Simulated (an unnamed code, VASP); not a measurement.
**Cross-check of ScCu between VASP and the unnamed code**

Aim: how closely do two programs agree when they are given the same cell, functional and k mesh? The cell is taken from a series of runs on this material, whose earlier steps may have relaxed, scaled, displaced or heated it; both programs get it as it stands.

Method: plane waves, with VASP 6.6.1 beside it; PBE, in the unnamed code.

## 1. Set-up

It takes space group Pm-3m (No. 221, cubic). The conventional cell has a = 3.256 Å, b = 3.256 Å, c = 3.256 Å, α = 90.00°, β = 90.00°, γ = 90.00°. Nearest to Sc lie 8 Cu at 2.82 Å. Nearest to Cu lie 8 Sc at 2.82 Å. Farther neighbours are not listed.

Structure file:

```xyz
2
Lattice="3.2560 0.0000 0.0000 0.0000 3.2560 0.0000 0.0000 0.0000 3.2560" Properties=species:S:1:pos:R:3 pbc="T T T"
Sc    1.6280    1.6280    1.6280
Cu    0.0000    0.0000    0.0000
```

## 2. VASP: single point, PBE

A single point takes one fixed geometry, so differences don't come from the geometry; what else differs is listed under the comparison.

Lines of VASP's logs that name or quote its potential files are left out.

Input file INCAR:

```
PREC     = Accurate       # precision mode
ENCUT    = 520            # plane-wave cutoff, eV
EDIFF    = 1E-7           # SCF threshold, eV
ISMEAR   = -1             # smearing method
SIGMA    = 0.1            # smearing width, eV
LREAL    = F              # projectors in reciprocal space
LASPH    = T              # aspherical terms in the spheres
NELM     = 150            # most SCF steps
ALGO     = Normal         # electronic algorithm
ISIF     = 2              # what is computed and relaxed
LWAVE    = F              # write WAVECAR
LCHARG   = F              # write CHGCAR
ISPIN    = 2              # spin polarisation
MAGMOM   = 0 0.818        # initial moments
LORBIT   = 11             # projections on sites
NUPDOWN  = 0.818          # fixed moment
LMAXMIX  = 4              # l up to which the mixer works
GGA      = PE             # functional
NBANDS   = 22             # bands
```

Input file POSCAR:

```
ScCu
1.0
    3.2560000000      0.0000000000      0.0000000000
    0.0000000000      3.2560000000      0.0000000000
    0.0000000000      0.0000000000      3.2560000000
Sc Cu
1 1
Direct
    0.5000000000      0.5000000000      0.5000000000
    0.0000000000      0.0000000000      0.0000000000
```

Input file KPOINTS:

```
regular mesh
0
Gamma
  7 7 7
```

Potentials, in the order of the species: Sc_sv and Cu (PBE family, release 64).

Run with:

```
> mpirun -np 1 vasp_std > vasp.out
```

Numbers of over 12 decimals in the logs are rounded to 6 here.

Output:

```text
[banner, memory and clock lines left out]
POSCAR found type information on POSCAR ScCu
 POSCAR found :  2 types and       2 ions
 LDA part: xc-table for (Slater+PW92), standard interpolation
 POSCAR, INCAR and KPOINTS ok, starting setup
 FFT: planning ... GRIDC
 FFT: planning ... GRID_SOFT
 FFT: planning ... GRID
 WAVECAR not read
 entering main loop
N       E                     dE             d eps       ncg     rms          rms(c)
DAV:   1     0.203017086546E+03    0.20302E+03   -0.10623E+04  1848   0.131E+03
DAV:   2    -0.244259906801E+01   -0.20546E+03   -0.19758E+03  1760   0.335E+02
DAV:   3    -0.120810197332E+02   -0.96384E+01   -0.93809E+01  2074   0.930E+01
DAV:   4    -0.122564116698E+02   -0.17539E+00   -0.17532E+00  2246   0.132E+01
DAV:   5    -0.122588021276E+02   -0.23905E-02   -0.23904E-02  2238   0.137E+00    0.125E+01
DAV:   6    -0.123047652521E+02   -0.45963E-01   -0.20091E+01  2114   0.848E+01    0.844E+00
DAV:   7    -0.104580767453E+02    0.18467E+01   -0.46907E+00  2194   0.380E+01    0.128E+00
DAV:   8    -0.104546485983E+02    0.34281E-02   -0.26943E-01  2916   0.600E+00    0.140E+00
DAV:   9    -0.104376535430E+02    0.16995E-01   -0.16367E-01  2378   0.783E+00    0.671E-01
DAV:  10    -0.104280127564E+02    0.96408E-02   -0.21316E-02  2438   0.262E+00    0.140E-01
DAV:  11    -0.104281829146E+02   -0.17016E-03   -0.15919E-03  2998   0.660E-01    0.747E-02
DAV:  12    -0.104281002285E+02    0.82686E-04   -0.20128E-04  2742   0.238E-01    0.230E-02
DAV:  13    -0.104280947306E+02    0.54979E-05   -0.18101E-05  2818   0.636E-02    0.830E-03
DAV:  14    -0.104280934304E+02    0.13002E-05   -0.59002E-06  3054   0.365E-02    0.445E-03
DAV:  15    -0.104280932657E+02    0.16461E-06   -0.39195E-07  2018   0.890E-03    0.235E-03
DAV:  16    -0.104280932355E+02    0.30297E-07   -0.63428E-08  1126   0.459E-03
   1 F= -.10428093E+02 E0= -.10397799E+02  d E =-.605884E-01  mag=     0.8180
```

OUTCAR, selected parts (step 2):

```text
 ion  position               nearest neighbor table
   1  0.500  0.500  0.500-   2 2.82   2 2.82   2 2.82   2 2.82   2 2.82   2 2.82   2 2.82   2 2.82

   2  0.000  0.000  0.000-   1 2.82   1 2.82   1 2.82   1 2.82   1 2.82   1 2.82   1 2.82   1 2.82

The overall configuration has the point symmetry O_h .

----------------------------------------------------------------------------------------

  volume of cell :      34.5186

  direct lattice vectors                    reciprocal lattice vectors
     3.256000000  0.000000000  0.000000000     0.307125307  0.000000000  0.000000000
     0.000000000  3.256000000  0.000000000     0.000000000  0.307125307  0.000000000
     0.000000000  0.000000000  3.256000000     0.000000000  0.000000000  0.307125307

 Following reciprocal coordinates:
            Coordinates               Weight
  0.000000  0.000000  0.000000      1.000000
  0.142857  0.000000  0.000000      6.000000
  0.285714  0.000000  0.000000      6.000000
  0.428571  0.000000  0.000000      6.000000
  0.142857  0.142857  0.000000     12.000000
  0.285714  0.142857  0.000000     24.000000
  0.428571  0.142857  0.000000     24.000000
  0.285714  0.285714  0.000000     12.000000
  0.428571  0.285714  0.000000     24.000000
  0.428571  0.428571  0.000000     12.000000
  0.142857  0.142857  0.142857      8.000000
  0.285714  0.142857  0.142857     24.000000
  0.428571  0.142857  0.142857     24.000000
  0.285714  0.285714  0.142857     24.000000
  0.428571  0.285714  0.142857     48.000000
  0.428571  0.428571  0.142857     24.000000
  0.285714  0.285714  0.285714      8.000000
[...]
3     -22.4567      1.00000
      4     -22.4535      1.00000
      5       0.4389      1.00000
      6       2.1031      1.00000
      7       2.1723      1.00000
      8       2.4036      1.00000
      9       2.4317      1.00000
     10       2.5209      1.00000
     11       5.7388      0.00165
     12       6.3755      0.00000
     13       7.4222      0.00000
     14       7.5241      0.00000
     15       8.3977      0.00000
     16      10.7708      0.00000
     17      13.5348      0.00000
     18      13.7972      0.00000
     19      18.9028      0.00000
     20      19.5655      0.00000
     21      21.1381      0.00000
     22      21.2126      0.00000

 k-point    13 :       0.4286    0.1429    0.1429
  band No.  band energies     occupation
      1     -43.8775      1.00000
      2     -22.6356      1.00000
      3     -22.4488      1.00000
      4     -22.4464      1.00000
      5       1.4145      1.00000
      6       2.1057      1.00000
      7       2.1983      1.00000
      8       2.3476      1.00000
      9       2.4844      1.00000
     10       2.9104      1.00000
     11       4.2342      0.99982
     12       6.5134      0.00000
     13       6.8338      0.00000
     14       7.7805      0.00000
     15       8.5300      0.00000
     16      10.0874      0.00000
     17      14.6878      0.00000
     18      15.0663      0.00000
     19      17.3108      0.00000
     20      17.7203      0.00000
     21      20.9170      0.00000
     22      21.0512      0.00000

 k-point    14 :       0.2857    0.2857    0.1429
  band No.  band energies     occupation
      1     -43.8759      1.00000
      2     -22.5519      1.00000
      3     -22.5446      1.00000
      4     -22.4457      1.00000
      5       1.1073      1.00000
      6       2.0945      1.00000
      7       2.3241      1.00000
      8       2.3891      1.00000
      9       2.4016      1.00000
     10       2.4751      1.00000
     11       5.8637      0.00047
     12       6.0885      0.00005
     13       7.2689      0.00000
     14       7.7115      0.00000
     15       8.1538      0.00000
     16      11.0418      0.00000
     17      12.2439      0.00000
     18      14.3922      0.00000
     19      16.9195      0.00000
     20      19.8050      0.00000
     21      20.0331      0.00000
     22      21.3221      0.00000

 k-point    15 :       0.4286    0.2857    0.1429
  band No.  band energies     occupation
      1     -43.8689      1.00000
      2     -22.6218      1.00000
      3     -22.5386      1.00000
      4     -22.4383      1.00000
      5       1.6633      1.00000
      6       1.9567      1.00000
      7       2.2765      1.00000
      8       2.3410      1.00000
      9       2.4788      1.00000
     10       3.1563      1.00000
     11       4.7544      0.96893
     12       6.1679      0.00002
     13       7.1105      0.00000
     14       8.2107      0.00000
     15       8.3857      0.00000
     16      10.1964      0.00000
     17      12.8096      0.00000
     18      14.9517      0.00000
     19      15.3359      0.00000
     20      18.1642      0.00000
     21      19.7553      0.00000
     22      22.4881      0.00000

------------------------ aborting loop because EDIFF is reached ----------------------------------------

  FORCE on cell =-STRESS in cart. coord.  units (eV):
  Direction    XX          YY          ZZ          XY          YZ          ZX
  --------------------------------------------------------------------------------------
  augment   123.61005   123.61005   123.61005    -0.00000    -0.00000    -0.00000
  -------------------------------------------------------------------------------------
  Total        0.2874200      0.2874200      0.2874200     -0.0000000      0.0000000     -0.0000000
  in kB       13.3405687     13.3405687     13.3405687     -0.0000000      0.0000000     -0.0000000
  external PRESSURE =      13.3405687 kB  Pullay stress =       0.0000000 kB

 VOLUME and BASIS-vectors are now :
 -----------------------------------------------------------------------------
  energy-cutoff  :      520.00
  volume of cell :       34.52
      direct lattice vectors                 reciprocal lattice vectors
     3.256000000  0.000000000  0.000000000     0.307125307  0.000000000  0.000000000
     0.000000000  3.256000000  0.000000000     0.000000000  0.307125307  0.000000000
     0.000000000  0.000000000  3.256000000     0.000000000  0.000000000  0.307125307

 POSITION                                       TOTAL-FORCE (eV/Angst)
 -----------------------------------------------------------------------------------
      1.62800      1.62800      1.62800         0.000000      0.000000      0.000000
      0.00000      0.00000      0.00000         0.000000      0.000000      0.000000
 -----------------------------------------------------------------------------------
    total drift:                                0.000000      0.000000     -0.000000

  FREE ENERGIE OF THE ION-ELECTRON SYSTEM (eV)
  ---------------------------------------------------
  free  energy   TOTEN  =       -10.4280932355 eV

  energy  without entropy=      -10.3675048430  energy(sigma->0) =      -10.39779904

 total charge
# of ion       s       p       d       tot
------------------------------------------
    1        2.245   6.145   1.022   9.413
    2        0.534   0.329   9.106   9.969
--------------------------------------------------
tot          2.779   6.475  10.129  19.382

 magnetization (x)
# of ion       s       p       d       tot
------------------------------------------
    1        0.016   0.043   0.325   0.384
    2        0.002   0.077   0.051   0.130
--------------------------------------------------
tot          0.018   0.120   0.376   0.514

[... 5 further parts left out ...]
```

The run ends at a pressure of 1.33 GPa.

## 3. The unnamed code: single point, PBE

The unnamed code runs on its default PAW (the set named soft_2) files.

The same cell, functional, mesh and smearing now go to the unnamed code.

Input file input.yaml:

```yaml
crystal:
  lattice:
    - [3.256, 0.0, 0.0]
    - [0.0, 3.256, 0.0]
    - [0.0, 0.0, 3.256]
  atoms:
    - { symbol: Sc, position: [0.5, 0.5, 0.5] }
    - { symbol: Cu, position: [0.0, 0.0, 0.0], spin: 0.818 }
magnetization:
  spin_polarized: true
  initial_magnetization: 0.818
  spin_locking: { lock_magnetization: hard }
kpoints:
  mp_grid: { grid: [7, 7, 7] }
hamiltonian:
  xc: pbe
scf:
  occupations: { method: fermi_dirac, width: 0.1 }
  max_iter: 120
  convergence: { dr2_threshold: 1.0e-08 }
basis:
  ecutwfc: 420.0
```

Run with:

```
> dft run input.yaml --threads 1 --pin off --max-ram 2048MiB --backend cpu --events-out ev --progress --plain --runs-dir out
```

Output:

```text
Engine: dft, x86_64-unknown-linux-gnu
Pseudopotentials: kind: paw
Pseudopotential: Sc, paw, valence charge 11, recommended cutoff 420 eV (normal), Sc.paw
Pseudopotential: Cu, paw, valence charge 19, recommended cutoff 420 eV (normal), Cu.paw
Functional definition: PBE
  parameter kappa = 0.804
  parameter beta = 0.066725
  exchange = pbe_x(kappa = kappa, mu = beta*pi^2/3)
  correlation = pbe_c(beta = beta)
Crystal: 2 atoms, lattice volume = 34.519 Å³
Basis set: ecut = 420 eV, 691 PW (Γ)
Bands: 20, of which v1, the nominal top of the filled ones, is band 15 counted from 1 (14 counted from 0)
Symmetry: 48 space group operations
Space group: Pm-3m (ITA 221), of the structure as read, at distance tolerance 3.3e-5 Å
Magnetic group: BNS 221.92 (UNI 1594), of the structure as read, at distance tolerance 3.3e-5 Å
k-points: 20 of 343
Non-local potential: Sc, projectors of the file, l = 0: 3, l = 1: 2, l = 2: 3, l = 3: 1
Non-local potential: Cu, projectors of the file, l = 0: 3, l = 1: 2, l = 2: 3, l = 3: 1
PAW form: soft (Blöchl's): semilocal exchange-correlation on the pseudo side does not see the compensation charge
PAW one-centre angular grid: Sc, 590 points (default); XC on 64 Gauss nodes
PAW one-centre angular grid: Cu, 590 points (default); XC on 64 Gauss nodes
Initial density: superposition of atomic densities (chi_scale 0.1, normalization cell)
Starting moments: Σ|m| = 0.818 μB on 1 of 2 sites
Initial wavefunctions: pseudopotential atomic-orbital guess
Functional: x = pbe(κ = 0.804, μ = 0.219515), c = pbe(β = 0.066725)
SCF iter   1: F=—  HF=-8764.063789 eV  |F-HF|=—  |Δ(HF+E_count)|=         —  Δρ=1.94e-1 (↑1.94e-1 ↓1.89e-1)  dr2=3.91e1  dr2_m=1.41e-2  M=0.818 μB ∫|m|=0.821 μB  β_m=0.30  ethr=3.10e-3  ⟨swp⟩=3.6  Hψ=2929  notcnv=0
preconditioner: auto → none  [metal: Δε(μ)=0.023 eV  Ē_g=4.027 eV  σ=0.100 eV  W_gap=0.06  n_scr=6 (ndim 8)  ℏωp=23.6 eV  f_vac=0.000  D(μ)=3.84/eV (n_scr^D=56)  sad-step TF]
SCF iter   2: F=—  HF=-8763.430829 eV  |F-HF|=—  |Δ(HF+E_count)|=   6.33e-1  Δρ=1.42e-1 (↑3.37e-2 ↓1.42e-1)  dr2=5.78e0  dr2_m=1.08e0  M=0.818 μB ∫|m|=0.818 μB  β_m=0.25  ethr=3.10e-3  ⟨swp⟩=3.0  Hψ=2319  notcnv=0
SCF iter   3: F=—  HF=-8761.616155 eV  |F-HF|=—  |Δ(HF+E_count)|=    1.81e0  Δρ=6.87e-2 (↑2.28e-2 ↓6.87e-2)  dr2=6.92e-1  dr2_m=5.97e-1  M=0.818 μB ∫|m|=0.818 μB  β_m=0.49  ethr=3.10e-3  ⟨swp⟩=2.0  Hψ=1920  notcnv=0
SCF iter   4: F=—  HF=-8761.537687 eV  |F-HF|=—  |Δ(HF+E_count)|=   7.85e-2  Δρ=3.93e-2 (↑3.93e-2 ↓9.20e-3)  dr2=8.22e-1  dr2_m=7.59e-2  M=0.818 μB ∫|m|=0.818 μB  β_m=0.52  ethr=2.31e-3  ⟨swp⟩=2.9  Hψ=1835  notcnv=0
SCF iter   5: F=—  HF=-8761.459938 eV  |F-HF|=—  |Δ(HF+E_count)|=   7.77e-2  Δρ=7.72e-3 (↑7.72e-3 ↓5.09e-3)  dr2=2.94e-2  dr2_m=7.26e-3  M=0.818 μB ∫|m|=0.818 μB  β_m=0.48  ethr=2.31e-3  ⟨swp⟩=2.1  Hψ=1284  notcnv=0
SCF iter   6: F=—  HF=-8761.451215 eV  |F-HF|=—  |Δ(HF+E_count)|=   8.72e-3  Δρ=1.41e-3 (↑1.41e-3 ↓1.14e-3)  dr2=9.54e-4  dr2_m=2.18e-4  M=0.818 μB ∫|m|=0.818 μB  β_m=0.68  ethr=9.81e-5  ⟨swp⟩=2.2  Hψ=1540  notcnv=0
SCF iter   7: F=—  HF=-8761.451251 eV  |F-HF|=—  |Δ(HF+E_count)|=   3.58e-5  Δρ=1.26e-3 (↑1.26e-3 ↓6.50e-4)  dr2=9.25e-4  dr2_m=3.29e-5  M=0.818 μB ∫|m|=0.818 μB  β_m=0.76  ethr=3.18e-6  ⟨swp⟩=2.0  Hψ=1256  notcnv=0
SCF iter   8: F=—  HF=-8761.451214 eV  |F-HF|=—  |Δ(HF+E_count)|=   3.73e-5  Δρ=7.48e-4 (↑4.32e-4 ↓7.48e-4)  dr2=4.01e-4  dr2_m=8.32e-6  M=0.818 μB ∫|m|=0.818 μB  β_m=0.65  ethr=3.08e-6  ⟨swp⟩=1.0  Hψ=800  notcnv=0
SCF iter   9: F=—  HF=-8761.451177 eV  |F-HF|=—  |Δ(HF+E_count)|=   3.72e-5  Δρ=4.44e-4 (↑1.48e-4 ↓4.44e-4)  dr2=1.08e-4  dr2_m=6.95e-6  M=0.818 μB ∫|m|=0.818 μB  β_m=0.83  ethr=1.34e-6  ⟨swp⟩=1.0  Hψ=800  notcnv=0
SCF iter  10: F=—  HF=-8761.451163 eV  |F-HF|=—  |Δ(HF+E_count)|=   1.37e-5  Δρ=9.93e-6 (↑9.93e-6 ↓7.41e-6)  dr2=1.19e-8  dr2_m=1.67e-8  M=0.818 μB ∫|m|=0.818 μB  β_m=0.91  ethr=3.61e-7  ⟨swp⟩=1.6  Hψ=928  notcnv=0
SCF iter  11: F=—  HF=-8761.451169 eV  |F-HF|=—  |Δ(HF+E_count)|=   5.75e-6  Δρ=6.59e-6 (↑6.59e-6 ↓4.14e-6)  dr2=3.37e-8  dr2_m=9.98e-10  M=0.818 μB ∫|m|=0.818 μB  β_m=0.96  ethr=3.33e-11  ⟨swp⟩=3.0  Hψ=1902  notcnv=0
SCF iter  12: F=-8761.451169 eV  HF=-8761.451169 eV  |F-HF|=1.22e-9  |Δ(HF+E_count)|=   2.55e-9  Δρ=1.33e-6 (↑5.77e-7 ↓1.33e-6)  dr2=6.86e-10  dr2_m=5.93e-11  M=0.818 μB ∫|m|=0.818 μB  ethr=3.33e-11  ⟨swp⟩=1.0  Hψ=2084  notcnv=0
SCF 1 converged in 12 iterations: F = -8761.451169 eV  dr2 = 6.86e-10
  greatest PAW one-centre occupation: 1.000 electrons in one spin orbital (limit 2), on the Cu atom at site 1 (counted from 0), in its partial waves of l = 0
SCF converged after 12 iterations
Stability checked in part: among states of this total moment the steps that led to this state did not find it unstable. No probe was made; neither looks for a lower state of another moment (fixed_total_moment; see scf.lower_state_search)
Magnetization: 0.8180 μB (15.4090 up, 14.5910 down)
Absolute magnetization: 0.8203 μB (∫|ρ↑−ρ↓|, with the PAW one-centre terms)
Spin contamination: 0.0014 ħ² per cell (⟨S²⟩ above its minimum at these occupations)
Per-site moments (μB) at R_I (Å): [(0.342471, 1.163159), (0.156905, 1.163159)]
Free energy (F): -8761.451169 eV
Harris-Foulkes:  -8761.451169 eV  (|F-HF|=1.22e-9)
Internal energy: -8761.391224 eV  (E = F + TS)
E sigma→0 (E₀):  -8761.421196 eV
Entropy (-TS):   -0.059945 eV (-29.972 meV/atom)
Fermi energy:    12.543106 (↑ 12.870339, ↓ 12.215872) eV
--- Per-component energies (eV) ---
  E_band       = -578.558644
  E_kinetic    = 561.353499
  E_local      = -5631.368489  (includes V_loc(G=0)·N_el)
  E_nonlocal   = 467.983049
  E_hartree    = 2415.425889
  E_xc         = -194.478697
  E_vxc        = -245.473874  (∫ρ·V_xc dr)
  E_paw        = -2615.023602  (= ΣΔE_a)
  E_vpaw       = -561.902399  (= ΣTr[D̂ρ^β])
  E_aug_tail   = 0.000244  (compensation charges beyond the density's cutoff)
  E_ewald      = -3765.283118
  E_smearing   = -0.059945  (= −TS)
  E_closure    = 0.000000  (closes the sum)
  Σ components = -8761.451169   (vs F -8761.451169, Δ=0.00e0)
```

Wall time 2.2 s (1 thread of Intel Xeon Platinum 8259CL at 2.50GHz (Skylake/Cascade Lake), shared host); peak memory 0.34 GiB.

Reading the cycles: dr2 is the Hartree energy of the density residual (eV), the measure of convergence; HF is the Harris–Foulkes estimate of the energy, which meets the free energy F at convergence.

## 4. Comparison

Known differences besides the potentials themselves: the data sets hold 30 valence electrons in the unnamed code (on its default PAW (the set named soft_2) files) and 22 in VASP; the cutoff is 420 eV in the unnamed code and 520 eV in VASP; site moments are counted in spheres of each program's own size. Total energies have different zeros and are not compared.

The two programs side by side:

```tsv
quantity	unnamed code	VASP	difference
total moment, fixed by the input (μB)	0.82	0.82	0.00
moment on Sc1 (μB)	0.34	0.38	-0.04
moment on Cu2 (μB)	0.16	0.13	+0.03
```

## 5. Results

| Property | Result |
| --- | --- |
| difference in moment on Sc1 (single point, PBE) | -0.042 μB |

The difference in moment on Sc1 is -0.042 μB (single point, PBE). The data sets hold unlike numbers of valence electrons (30 in the unnamed code and 22 in VASP), so part of the differences may come from the potentials. Such differences can come from data sets, numerical settings and the points named under the comparisons, not from the functional's error against experiment.

[Lines on the potential files, build, host, timing and source positions are cut from VASP's logs without a mark.]

[Logs are printed without paths, hosts, clocks, repeated set-up lines and the standing remarks that a program may print on its own settings, such as how far it seeks lower states.]

[Hosts, paths, dates, database ids (printed as entryN), source tags and the programs' standing remarks are cut or masked in the printed files.]

[VASP runs that did not converge can be left out without a line of their own.]
